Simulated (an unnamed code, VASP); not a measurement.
**Cross-check of BaO between VASP and the unnamed code**

Wanted: the spread between two codes on one cell, functional and k mesh. The cell is taken from a series of runs on this material, whose earlier steps may have relaxed, scaled, displaced or heated it; both programs get it as it stands.

Program: the unnamed code. Level of theory: plane waves, with VASP 6.6.1 beside it; LDA. Results are calculated unless marked as measured.

## (1) Starting point

Symmetry: P6_3/mmc, No. 194, hexagonal system. Conventional cell: a = 3.703 Å, b = 3.703 Å, c = 6.472 Å, α = 90.00°, β = 90.00°, γ = 120.00°. Nearest to Ba lie 6 O at 2.68 Å. O has 6 Ba at 2.68 Å nearest. Farther neighbours and most contacts between anions are not listed.

As a file:

```xyz
4
Lattice="3.7035 0.0000 0.0000 -1.8517 3.2073 0.0000 0.0000 0.0000 6.4722" Properties=species:S:1:pos:R:3 pbc="T T T"
Ba    0.0000    2.1382    1.6180
Ba    1.8517    1.0691    4.8541
O     0.0000    0.0000    3.2361
O     0.0000    0.0000    0.0000
```

## (2) VASP: relaxation of cell and atoms, LDA

The relaxed volume is the usual yardstick between codes: in a stiff, nearly cubic crystal its relative difference is about their pressure difference at one cell divided by the bulk modulus.

Lines of VASP's logs that name or quote its potential files are left out.

File INCAR:

```
PREC     = Accurate       # precision mode
ENCUT    = 600            # plane-wave cutoff, eV
EDIFF    = 1E-6           # SCF threshold, eV
ISMEAR   = 0              # smearing method
SIGMA    = 0.02           # smearing width, eV
LREAL    = F              # projectors in reciprocal space
LASPH    = T              # aspherical terms in the spheres
NELM     = 80             # most SCF steps
ALGO     = Normal         # electronic algorithm
ISIF     = 3              # what is computed and relaxed
LWAVE    = F              # write WAVECAR
LCHARG   = F              # write CHGCAR
GGA      = CA             # functional
IBRION   = 2              # ionic algorithm
NSW      = 100            # ionic steps
EDIFFG   = -0.005         # ionic threshold
```

File POSCAR:

```
BaO
1.0
    3.7034909903      0.0000000000      0.0000000000
   -1.8517454952      3.2073172803      0.0000000000
    0.0000000000      0.0000000000      6.4721993599
Ba O
2 2
Direct
    0.3333333333      0.6666666667      0.2500000000
    0.6666666667      0.3333333333      0.7500000000
    0.0000000000      0.0000000000      0.5000000000
    0.0000000000      0.0000000000      0.0000000000
```

File KPOINTS:

```
Automatic mesh
0
Gamma
  9 9 4
```

Potentials, in the order of the species: Ba_sv and O (LDA family, release 64).

Command:

```console
$ mpirun -np 1 vasp_std > vasp.out
```

Numbers of over 12 decimals in the logs are rounded to 6 here.

The log of the run:

```text
[banner, memory and clock lines left out]
POSCAR found type information on POSCAR BaO
 POSCAR found :  2 types and       4 ions
 LDA part: xc-table for (Slater(with rela. corr.)+CA(PZ))
 , standard interpolation
 POSCAR, INCAR and KPOINTS ok, starting setup
 FFT: planning ... GRIDC
 FFT: planning ... GRID_SOFT
 FFT: planning ... GRID
 WAVECAR not read
 entering main loop
N       E                     dE             d eps       ncg     rms          rms(c)
DAV:   1     0.220400221708E+03    0.22040E+03   -0.17082E+04  1440   0.165E+03
DAV:   2    -0.200731778801E+02   -0.24047E+03   -0.23147E+03  2300   0.300E+02
DAV:   3    -0.311948620844E+02   -0.11122E+02   -0.11035E+02  1784   0.689E+01
DAV:   4    -0.314555686891E+02   -0.26071E+00   -0.26033E+00  2164   0.901E+00
DAV:   5    -0.314588770641E+02   -0.33084E-02   -0.33078E-02  1708   0.951E-01    0.141E+01
DAV:   6    -0.266197557923E+02    0.48391E+01   -0.32886E+01  1572   0.344E+01    0.973E+00
DAV:   7    -0.263298260461E+02    0.28993E+00   -0.31519E+00  1652   0.115E+01    0.398E+00
DAV:   8    -0.262240445817E+02    0.10578E+00   -0.30590E-01  1652   0.403E+00    0.125E+00
DAV:   9    -0.262158225558E+02    0.82220E-02   -0.37294E-02  2316   0.112E+00    0.319E-01
DAV:  10    -0.262169877788E+02   -0.11652E-02   -0.79845E-03  1636   0.566E-01    0.175E-01
DAV:  11    -0.262161676048E+02    0.82017E-03   -0.42273E-03  1680   0.369E-01    0.144E-02
DAV:  12    -0.262161836100E+02   -0.16005E-04   -0.23155E-04  1660   0.933E-02    0.103E-02
DAV:  13    -0.262161840690E+02   -0.45895E-06   -0.69691E-06  1804   0.156E-02
   1 F= -.26216184E+02 E0= -.26216184E+02  d E =-.262162E+02
[...]
2 F= -.26228081E+02 E0= -.26228081E+02  d E =-.118968E-01
[...]
3 F= -.26232125E+02 E0= -.26232125E+02  d E =-.159408E-01
[...]
4 F= -.26232117E+02 E0= -.26232117E+02  d E =-.159333E-01
[...]
5 F= -.26232230E+02 E0= -.26232230E+02  d E =-.112311E-03
[...]
6 F= -.26232239E+02 E0= -.26232239E+02  d E =-.121868E-03
       N       E                     dE             d eps       ncg     rms          rms(c)
DAV:   1    -0.262324481382E+02   -0.20835E-03   -0.49846E-03  1476   0.550E-01    0.107E-01
DAV:   2    -0.262322842043E+02    0.16393E-03   -0.94840E-04  1520   0.199E-01    0.292E-02
DAV:   3    -0.262322513390E+02    0.32865E-04   -0.11152E-04  1700   0.771E-02    0.163E-02
DAV:   4    -0.262322439105E+02    0.74286E-05   -0.55573E-05  1864   0.456E-02    0.621E-03
DAV:   5    -0.262322440841E+02   -0.17361E-06   -0.24326E-06  1432   0.775E-03
   7 F= -.26232244E+02 E0= -.26232244E+02  d E =-.489408E-05
[... lines that VASP prints between these steps are left out, but for these:]
 ZBRENT: interpolating
 ZBRENT: accuracy reached
 reached required accuracy - stopping structural energy minimisation
```

From OUTCAR (step 2):

```text
 ion  position               nearest neighbor table
   1  0.333  0.667  0.250-   3 2.68   4 2.68   3 2.68   4 2.68   3 2.68   4 2.68   2 3.88   2 3.88
                             2 3.88   2 3.88   2 3.88   2 3.88
   2  0.667  0.333  0.750-   3 2.68   4 2.68   3 2.68   4 2.68   3 2.68   4 2.68   1 3.88   1 3.88
                             1 3.88   1 3.88   1 3.88   1 3.88
   3  0.000  0.000  0.500-   1 2.68   2 2.68   2 2.68   1 2.68   2 2.68   1 2.68
   4  0.000  0.000  0.000-   1 2.68   2 2.68   2 2.68   1 2.68   2 2.68   1 2.68

----------------------------------------------------------------------------------------

  volume of cell :      76.8785

  direct lattice vectors                    reciprocal lattice vectors
     3.703490990  0.000000000  0.000000000     0.270015508  0.155893526  0.000000000
    -1.851745495  3.207317280  0.000000000     0.000000000  0.311787052  0.000000000
     0.000000000  0.000000000  6.472199360     0.000000000  0.000000000  0.154506984

 Following reciprocal coordinates:
            Coordinates               Weight
  0.000000  0.000000  0.000000      1.000000
  0.111111 -0.000000  0.000000      6.000000
  0.222222 -0.000000  0.000000      6.000000
  0.333333 -0.000000  0.000000      6.000000
  0.444444 -0.000000  0.000000      6.000000
  0.111111  0.111111  0.000000      6.000000
  0.222222  0.111111  0.000000     12.000000
  0.333333  0.111111  0.000000     12.000000
  0.444444  0.111111  0.000000      6.000000
  0.222222  0.222222  0.000000      6.000000
  0.333333  0.222222  0.000000     12.000000
  0.333333  0.333333  0.000000      2.000000
  0.000000  0.000000  0.250000      2.000000
  0.111111 -0.000000  0.250000     12.000000
  0.222222 -0.000000  0.250000     12.000000
[...]
band No.  band energies     occupation
      1     -23.6173      2.00000
      2     -23.4547      2.00000
      3     -13.4961      2.00000
      4     -13.2539      2.00000
      5      -8.9357      2.00000
      6      -8.5151      2.00000
      7      -8.4211      2.00000
      8      -8.3565      2.00000
      9      -8.1892      2.00000
     10      -8.1428      2.00000
     11       0.2382      2.00000
     12       0.7894      2.00000
     13       0.8150      2.00000
     14       1.0643      2.00000
     15       1.2055      2.00000
     16       1.5067      2.00000
     17       5.1336      0.00000
     18       6.6060      0.00000
     19       6.9506      0.00000
     20       8.1553      0.00000

 k-point    16 :       0.3333   -0.0000    0.2500
  band No.  band energies     occupation
      1     -23.4984      2.00000
      2     -23.3854      2.00000
      3     -13.4874      2.00000
      4     -13.3373      2.00000
      5      -9.3819      2.00000
      6      -8.8054      2.00000
      7      -8.5981      2.00000
      8      -8.5637      2.00000
      9      -8.2999      2.00000
     10      -8.2508      2.00000
     11       0.1449      2.00000
     12       0.6807      2.00000
     13       0.8290      2.00000
     14       1.0557      2.00000
     15       1.4192      2.00000
     16       1.5530      2.00000
     17       4.9158      0.00000
     18       6.5658      0.00000
     19       7.3307      0.00000
     20       8.2124      0.00000

 k-point    17 :       0.4444   -0.0000    0.2500
  band No.  band energies     occupation
      1     -23.4095      2.00000
      2     -23.3476      2.00000
      3     -13.6477      2.00000
      4     -13.2316      2.00000
      5      -9.6117      2.00000
      6      -9.0456      2.00000
      7      -8.7045      2.00000
      8      -8.6631      2.00000
      9      -8.3733      2.00000
     10      -8.3212      2.00000
     11       0.0667      2.00000
     12       0.5931      2.00000
     13       0.7052      2.00000
     14       1.1066      2.00000
     15       1.5391      2.00000
     16       1.6076      2.00000
     17       4.7645      0.00000
     18       6.6333      0.00000
     19       7.1755      0.00000
     20       8.5239      0.00000

 k-point    18 :       0.1111    0.1111    0.2500
  band No.  band energies     occupation
      1     -23.6472      2.00000
      2     -23.4738      2.00000
      3     -13.5366      2.00000
      4     -13.1942      2.00000
      5      -8.7734      2.00000
      6      -8.4591      2.00000
      7      -8.4144      2.00000
      8      -8.3073      2.00000
      9      -8.1254      2.00000
     10      -8.1092      2.00000
     11       0.3192      2.00000
     12       0.6225      2.00000
     13       0.8367      2.00000
     14       1.0857      2.00000
     15       1.2072      2.00000
     16       1.5061      2.00000
     17       5.2631      0.00000
     18       6.4902      0.00000
     19       6.7778      0.00000
     20       8.0942      0.00000

 [... further k-points ...]

------------------------ aborting loop because EDIFF is reached ----------------------------------------

  FORCE on cell =-STRESS in cart. coord.  units (eV):
  Direction    XX          YY          ZZ          XY          YZ          ZX
  --------------------------------------------------------------------------------------
  augment    -1.88591    -1.88587    -2.07502     0.00003     0.00000     0.00000
  -------------------------------------------------------------------------------------
  Total        0.0072588      0.0072588      0.0102747     -0.0000000     -0.0000000      0.0000000
  in kB        0.1471876      0.1471876      0.2083428     -0.0000000     -0.0000000      0.0000000
  external PRESSURE =       0.1675726 kB  Pullay stress =       0.0000000 kB

 VOLUME and BASIS-vectors are now :
 -----------------------------------------------------------------------------
  energy-cutoff  :      600.00
  volume of cell :       79.01
      direct lattice vectors                 reciprocal lattice vectors
     3.740927049 -0.000000000  0.000000000     0.267313419  0.154333474 -0.000000000
    -1.870463525  3.239737858 -0.000000000     0.000000000  0.308666949  0.000000000
     0.000000000 -0.000000000  6.519471652    -0.000000000  0.000000000  0.153386663

 POSITION                                       TOTAL-FORCE (eV/Angst)
 -----------------------------------------------------------------------------------
     -0.00000      2.15983      1.62987        -0.000000      0.000000      0.000000
      1.87046      1.07991      4.88960         0.000000     -0.000000     -0.000000
      3.74093     -0.00000      3.25974         0.000000      0.000000      0.000000
     -1.87046      3.23974     -0.00000         0.000000      0.000000      0.000000
 -----------------------------------------------------------------------------------
    total drift:                               -0.000000      0.000000     -0.000000

  FREE ENERGIE OF THE ION-ELECTRON SYSTEM (eV)
  ---------------------------------------------------
  free  energy   TOTEN  =       -26.2322440841 eV

  energy  without entropy=      -26.2322440841  energy(sigma->0) =      -26.23224408

 reached required accuracy - stopping structural energy minimisation

[... 6 further parts left out ...]
```

CONTCAR:

```
BaO
   1.00000000000000
     3.7409270492865567   -0.0000000000005840    0.0000000000000000
    -1.8704635246942896    3.2397378584006291   -0.0000000000000000
     0.0000000000000000   -0.0000000000000000    6.5194716520926654
  Ba              O
     2     2
Direct
     0.3333333332999970    0.6666666667000030    0.2500000000000000
     0.6666666667000030    0.3333333332999970    0.7500000000000000
     1.0000000000000000    0.0000000000000000    0.5000000000000000
     0.0000000000000000    1.0000000000000000    0.0000000000000000
```

(Part 1 of 2 ends here.)

[Lines on the potential files, build, host, timing and source positions are cut from VASP's logs without a mark.]

[Logs are printed without paths, hosts, clocks, repeated set-up lines and the standing remarks that a program may print on its own settings, such as how far it seeks lower states.]

[Hosts, paths, dates, database ids (printed as entryN), source tags and the programs' standing remarks are cut or masked in the printed files.]

[VASP runs that did not converge can be left out without a line of their own.]
